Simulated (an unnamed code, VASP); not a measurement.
**Sr2RuO4: VASP beside the unnamed code**

Wanted: the spread between two codes on one cell, functional and k mesh. The cell is taken from a series of runs on this material, whose earlier steps may have relaxed, scaled, displaced or heated it; both programs get it as it stands.

Main program and level: unnamed code; plane waves, with VASP 6.6.1 beside it; PBE.

**1. The starting structure**

It takes space group I4/mmm (No. 139, tetragonal). Conventional cell: a = 3.881 Å, b = 3.881 Å, c = 12.878 Å, α = 90.00°, β = 90.00°, γ = 90.00°. Ru has 6 O at 1.94 to 2.10 Å nearest. Sr has 9 O at 2.46 to 2.75 Å nearest. Nearest to O lie 1 Ru at 2.10 Å and 5 Sr at 2.46 to 2.75 Å. Nearest to O lie 2 Ru at 1.94 Å and 4 Sr at 2.70 Å. Farther neighbours and most contacts between anions are not listed.

As a file:

```
Ru Sr O
1.0
     1.94047   -1.94047   -6.43903
     3.88094    3.88094    0.00000
     3.88094   -3.88094    0.00000
Ru Sr O
2 4 8
Direct
  0.00000 0.00000 0.00000
  0.00000 0.50000 0.50000
  0.70760 0.00000 0.64620
  0.70760 0.50000 0.14620
  0.29240 0.00000 0.35380
  0.29240 0.50000 0.85380
  0.32600 0.00000 0.83700
  0.32600 0.50000 0.33700
  0.67400 0.00000 0.16300
  0.67400 0.50000 0.66300
  0.00000 0.25000 0.25000
  0.00000 0.75000 0.75000
  0.00000 0.25000 0.75000
  0.00000 0.75000 0.25000
```

**2. VASP: single point, PBE**

With cell and atoms fixed, the geometry can't cause a difference; cores, projectors, grids and the points listed under the comparison can.

Lines of VASP's logs that name or quote its potential files are left out.

File INCAR:

```
SYSTEM = Sr2RuO4
PREC = Accurate
ENCUT = 520
EDIFF = 1E-06
NELM = 120
ISMEAR = -1
SIGMA = 0.08
LREAL = .FALSE.
ALGO = Normal
GGA = PE
NBANDS = 72
LASPH = .TRUE.
LORBIT = 11
LWAVE = .FALSE.
LCHARG = .FALSE.
ISIF = 2
GGA_COMPAT = .FALSE.
KPAR = 4
```

File POSCAR:

```
Sr2RuO4
1.0
    1.9404703047     -1.9404703047     -6.4390287933
    3.8809406095      3.8809406095      0.0000000000
    3.8809406095     -3.8809406095      0.0000000000
Ru Sr O
2 4 8
Direct
    0.0000000000      0.0000000000      0.0000000000
    0.0000000000      0.5000000000      0.5000000000
    0.7076000000      0.0000000000      0.6462000000
    0.7076000000      0.5000000000      0.1462000000
    0.2924000000      0.0000000000      0.3538000000
    0.2924000000      0.5000000000      0.8538000000
    0.3260000000      0.0000000000      0.8370000000
    0.3260000000      0.5000000000      0.3370000000
    0.6740000000      0.0000000000      0.1630000000
    0.6740000000      0.5000000000      0.6630000000
    0.0000000000      0.2500000000      0.2500000000
    0.0000000000      0.7500000000      0.7500000000
    0.0000000000      0.2500000000      0.7500000000
    0.0000000000      0.7500000000      0.2500000000
```

File KPOINTS:

```
Automatic mesh
0
Gamma
8 6 8
0 0 0
```

Potentials, in the order of the species: Ru_pv, Sr_sv and O (PBE family, release 64).

Started as:

```
$ mpirun -np 4 vasp_std
```

Numbers of over 12 decimals in the logs are rounded to 6 here.

Log:

```text
[banner, memory and clock lines left out]
running    4 mpi-ranks, on    1 nodes
 distrk:  each k-point on    1 cores,    4 groups
 distr:  one band on    1 cores,    1 groups

 POSCAR found type information on POSCAR RuSrO
 POSCAR found :  3 types and      14 ions
 LDA part: xc-table for (Slater+PW92), standard interpolation
 POSCAR, INCAR and KPOINTS ok, starting setup
 FFT: planning ... GRIDC
 FFT: planning ... GRID_SOFT
 FFT: planning ... GRID
 WAVECAR not read
 entering main loop
       N       E                     dE             d eps       ncg     rms          rms(c)
DAV:   1     0.993619725664E+03    0.99362E+03   -0.64330E+04 12176   0.160E+03
DAV:   2    -0.322408350100E+02   -0.10259E+04   -0.98883E+03 14032   0.418E+02
DAV:   3    -0.110848125283E+03   -0.78607E+02   -0.77944E+02 16904   0.109E+02
DAV:   4    -0.113102794584E+03   -0.22547E+01   -0.22482E+01 16704   0.163E+01
DAV:   5    -0.113181731693E+03   -0.78937E-01   -0.78917E-01 17504   0.260E+00    0.577E+01
DAV:   6    -0.964983338178E+02    0.16683E+02   -0.11740E+02 13096   0.460E+01    0.336E+01
DAV:   7    -0.946159767222E+02    0.18824E+01   -0.24218E+01 13448   0.279E+01    0.236E+01
DAV:   8    -0.942850561727E+02    0.33092E+00   -0.42161E+00 13880   0.111E+01    0.246E+00
DAV:   9    -0.942105117052E+02    0.74544E-01   -0.53005E-01 15408   0.334E+00    0.112E+00
DAV:  10    -0.942101650173E+02    0.34669E-03   -0.48730E-02 17856   0.829E-01    0.779E-01
DAV:  11    -0.942112562820E+02   -0.10913E-02   -0.19510E-02 14464   0.704E-01    0.258E-01
DAV:  12    -0.942112049918E+02    0.51290E-04   -0.30003E-03 15304   0.268E-01    0.890E-02
DAV:  13    -0.942112256633E+02   -0.20671E-04   -0.32492E-04 15664   0.779E-02    0.327E-02
DAV:  14    -0.942112392278E+02   -0.13564E-04   -0.82727E-05 16376   0.414E-02    0.166E-02
DAV:  15    -0.942112567571E+02   -0.17529E-04   -0.26818E-05 14752   0.197E-02    0.102E-02
DAV:  16    -0.942112566654E+02    0.91728E-07   -0.30623E-06 11680   0.730E-03
   1 F= -.94211257E+02 E0= -.94136492E+02  d E =-.149529E+00
```

Parts of OUTCAR (step 2):

```text
ion  position               nearest neighbor table
   1  0.000  0.000  0.000-  11 1.94  12 1.94  13 1.94  14 1.94   7 2.10   9 2.10   3 3.33   5 3.33
                             4 3.33   6 3.33   4 3.33   6 3.33   3 3.33   5 3.33
   2  0.000  0.500  0.500-  11 1.94  12 1.94  13 1.94  14 1.94   8 2.10  10 2.10   4 3.33   6 3.33
                             5 3.33   3 3.33   3 3.33   5 3.33   4 3.33   6 3.33
   3  0.708  0.000  0.646-   7 2.46  12 2.70  13 2.70  11 2.70  14 2.70   9 2.75  10 2.75  10 2.75
                             9 2.75   1 3.33   2 3.33   2 3.33   1 3.33   5 3.77   5 3.83   6 3.83
   4  0.708  0.500  0.146-   8 2.46  11 2.70  14 2.70  13 2.70  12 2.70  10 2.75   9 2.75   9 2.75
                            10 2.75   2 3.33   1 3.33   1 3.33   2 3.33   6 3.77   6 3.83   5 3.83
   5  0.292  0.000  0.354-   9 2.46  11 2.70  14 2.70  13 2.70  12 2.70   7 2.75   8 2.75   8 2.75
                             7 2.75   1 3.33   2 3.33   2 3.33   1 3.33   3 3.77   3 3.83   4 3.83
   6  0.292  0.500  0.854-  10 2.46  12 2.70  13 2.70  11 2.70  14 2.70   8 2.75   7 2.75   7 2.75
                             8 2.75   2 3.33   1 3.33   1 3.33   2 3.33   4 3.77   4 3.83   3 3.83
   7  0.326  0.000  0.837-   1 2.10   3 2.46   5 2.75   6 2.75   6 2.75   5 2.75
   8  0.326  0.500  0.337-   2 2.10   4 2.46   6 2.75   5 2.75   5 2.75   6 2.75
   9  0.674  0.000  0.163-   1 2.10   5 2.46   3 2.75   4 2.75   4 2.75   3 2.75
  10  0.674  0.500  0.663-   2 2.10   6 2.46   4 2.75   3 2.75   3 2.75   4 2.75
  11  0.000  0.250  0.250-   1 1.94   2 1.94   4 2.70   5 2.70   3 2.70   6 2.70
  12  0.000  0.750  0.750-   1 1.94   2 1.94   3 2.70   6 2.70   5 2.70   4 2.70
  13  0.000  0.250  0.750-   1 1.94   2 1.94   3 2.70   6 2.70   5 2.70   4 2.70
  14  0.000  0.750  0.250-   1 1.94   2 1.94   4 2.70   5 2.70   3 2.70   6 2.70

  LATTYP: Found a base centered orthorhombic cell.
 ALAT       =     5.4884788447
 B/A-ratio  =     2.3463801084
 C/A-ratio  =     1.0000000000

 Subroutine GETGRP returns: Found  8 space group operations
 (whereof  8 operations were pure point group operations)

The static configuration has the point symmetry D_2h.

 Found     84 irreducible k-points:

   k-points           NKPTS =     84   k-points in BZ     NKDIM =     84   number of bands    NBANDS=     72

   dimension x,y,z NGX =    54 NGY =   42 NGZ =   42
   dimension x,y,z NGXF=   108 NGYF=   84 NGZF=   84

   ENCUT  =  520.0 eV  38.22 Ry    6.18 a.u.  13.01 10.20 10.20*2*pi/ulx,y,z

   NELECT =     116.0000    total number of electrons

 k-points in reciprocal lattice and weights: Automatic mesh
   0.00000000  0.00000000  0.00000000       0.003
   0.12500000  0.00000000  0.00000000       0.005
   0.25000000  0.00000000  0.00000000       0.005
   0.37500000  0.00000000  0.00000000       0.005
   0.50000000  0.00000000  0.00000000       0.003
   0.00000000  0.16666667  0.00000000       0.005
   0.12500000  0.16666667  0.00000000       0.010
   0.25000000  0.16666667  0.00000000       0.010
   0.37500000  0.16666667  0.00000000       0.010
[...]
0.12500000  0.50000000  0.50000000       0.010
   0.25000000  0.50000000  0.50000000       0.005

 average (electrostatic) potential at core
       1 -76.3609       2 -76.3609       3 -35.2306       4 -35.2306       5 -35.2306
       6 -35.2306       7 -69.6345       8 -69.6345       9 -69.6345      10 -69.6345
      11 -71.3434      12 -71.3434      13 -71.3434      14 -71.3434

 E-fermi :   4.8080

 k-point     1 :       0.0000    0.0000    0.0000
  band No.  band energies     occupation
    ...
     53       2.9613      2.00000
     54       2.9613      2.00000
     55       3.1085      2.00000
     56       3.8585      1.99999
     57       3.8586      1.99999
     58       5.0773      0.06678
     59       5.2652      0.00657
     60       5.3239      0.00316
     61       5.5127      0.00030
     62       6.2808      0.00000
    ...

 k-point     2 :       0.1250    0.0000    0.0000
  band No.  band energies     occupation
    ...
     53       2.9121      2.00000
     54       2.9121      2.00000
     55       3.0605      2.00000
     56       3.9287      1.99997
     57       3.9287      1.99997
     58       5.0770      0.06697
     59       5.2714      0.00609
     60       5.3125      0.00364
     61       5.5231      0.00026
     62       6.3840      0.00000
    ...

 k-point     3 :       0.2500    0.0000    0.0000
  band No.  band energies     occupation
    ...
     53       2.8217      2.00000
     54       2.9351      2.00000
     55       2.9352      2.00000
     56       4.0721      1.99980
     57       4.0722      1.99980
     58       5.0766      0.06735
     59       5.2893      0.00487
     60       5.2895      0.00486
     61       5.5335      0.00023
     62       6.5693      0.00000
    ...

  Total        0.7403569      0.7403569      0.2732576     -0.0025354     -0.0000000      0.0000000
  in kB        6.1154346      6.1154346      2.2571395     -0.0209427     -0.0000000      0.0000000
  external PRESSURE =       4.8293363 kB  Pullay stress =       0.0000000 kB

  energy-cutoff  :      520.00
  volume of cell :      193.97
      direct lattice vectors                 reciprocal lattice vectors
     1.940470305 -1.940470305 -6.439028793     0.000000000  0.000000000 -0.155302924
     3.880940610  3.880940610  0.000000000     0.128834747  0.128834747  0.000000000
     3.880940610 -3.880940610  0.000000000     0.128834747 -0.128834747  0.077651462

 POSITION                                       TOTAL-FORCE (eV/Angst)
 -----------------------------------------------------------------------------------
      0.00000      0.00000      0.00000        -0.000000     -0.000000     -0.000000
      3.88094      0.00000      0.00000         0.000000      0.000000     -0.000000
      3.88094     -3.88094     -4.55626         0.000000     -0.000000      0.224386
      3.88094      0.00000     -4.55626         0.000000     -0.000000      0.224386
      1.94047     -1.94047     -1.88277        -0.000000      0.000000     -0.224386
      5.82141     -1.94047     -1.88277        -0.000000      0.000000     -0.224386
      3.88094     -3.88094     -2.09912         0.000000     -0.000000      0.126196
      3.88094      0.00000     -2.09912         0.000000     -0.000000      0.126196
      1.94047     -1.94047     -4.33991        -0.000000      0.000000     -0.126196
      5.82141     -1.94047     -4.33991        -0.000000      0.000000     -0.126196
      1.94047      0.00000      0.00000         0.000000      0.000000     -0.000000
      5.82141      0.00000      0.00000         0.000000     -0.000000     -0.000000
      3.88094     -1.94047      0.00000         0.000000      0.000000     -0.000000
      3.88094      1.94047      0.00000        -0.000000      0.000000     -0.000000
 -----------------------------------------------------------------------------------
    total drift:                                0.000000     -0.000000     -0.000000

  FREE ENERGIE OF THE ION-ELECTRON SYSTEM (eV)
  ---------------------------------------------------
  free  energy   TOTEN  =       -94.2112566654 eV

  energy  without entropy=      -94.0617277156  energy(sigma->0) =      -94.13649219

 total charge
# of ion       s       p       d       tot
------------------------------------------
    1        0.344   6.366   5.783  12.493
    2        0.344   6.366   5.783  12.493
    3        2.003   5.795   0.222   8.019
    4        2.003   5.795   0.222   8.019
    5        2.003   5.795   0.222   8.019
    6        2.003   5.795   0.222   8.019
    7        1.555   3.402   0.000   4.957
    8        1.555   3.402   0.000   4.957
    9        1.555   3.402   0.000   4.957
   10        1.555   3.402   0.000   4.957
   11        1.557   3.480   0.000   5.037
   12        1.557   3.480   0.000   5.037
   13        1.557   3.480   0.000   5.037
   14        1.557   3.480   0.000   5.037
--------------------------------------------------
tot         21.148  63.438  12.453  97.039

[... 3 further parts left out ...]
```

This run has no spin polarisation, so a moment on Ru, if there is one, isn't seen.

(Part 1 of 2 ends here.)

[Lines on the potential files, build, host, timing and source positions are cut from VASP's logs without a mark.]

[Logs are printed without paths, hosts, clocks, repeated set-up lines and the standing remarks that a program may print on its own settings, such as how far it seeks lower states.]

[Hosts, paths, dates, database ids (printed as entryN), source tags and the programs' standing remarks are cut or masked in the printed files.]

[VASP runs that did not converge can be left out without a line of their own.]
